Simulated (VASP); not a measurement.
The system is SnI3.

```
CELL_PARAMETERS angstrom
6.01519 0.00000 0.00000
0.00000 6.01519 0.00000
0.00000 0.00000 6.01519
ATOMIC_POSITIONS crystal
I 0.00000 0.50000 0.00000
I 0.00000 0.00000 0.50000
I 0.50000 0.00000 0.00000
Sn 0.00000 0.00000 0.00000
```

The cell comes from a database or a generator and needn't be the stable form of this composition.

| Property | Result |
| --- | --- |
| Program | VASP 6.6.1 |
| Task | single point |
| Functional | PBE |
| Potentials or basis | VASP PAW PBE potentials, release 64 (I, Sn_d) |
| Cutoff | 520 eV |
| k mesh | 5 × 5 × 5 |
| Occupations | fermi-dirac, width 0.05 eV |
| Spin | no spin polarisation |

On this cell: pressure 0.3 GPa; largest force zero by symmetry; band gap on the k mesh none (metal or under the smearing width).

The same run follows on a disturbed copy (atoms moved at random, drawn with an rms of 0.05 Å):

```
CELL_PARAMETERS angstrom
6.01519 0.00000 0.00000
0.00000 6.01519 0.00000
0.00000 0.00000 6.01519
ATOMIC_POSITIONS crystal
I 0.00580 0.50671 0.98752
I 0.00354 0.00438 0.49855
I 0.50152 0.00430 0.00045
Sn 0.99365 0.99576 0.01024
```

Q: What does the disturbed cell give?

A: The energy (extrapolated to zero smearing) moves by -1.1 meV/atom; pressure 0.3 GPa; largest force 0.078 eV/Å; band gap on the k mesh none (metal or under the smearing width).

Forces in eV/Å, atoms in the order of the input:
```
I    0.027 -0.061 -0.040
I    0.027  0.034  0.027
I   -0.015  0.034 -0.038
Sn  -0.039 -0.007  0.052
```

The energy falls, though the first cell shows no forces: that form is unstable against this distortion, unless noise or another electronic state is at work.

Caveats: an odd number of electrons without spin polarisation forces a metal; a magnetic or distorted state may lie lower.

Of two timed runs behind this (PBE single point; inputs of 4 atoms), the shorter needed 2.3 min of wall time and the longer 10 min, on one MPI rank of AMD EPYC 7571. Launch command: `mpirun -np 1 vasp_std > vasp.out`. The hosts were shared, so the times are rough.
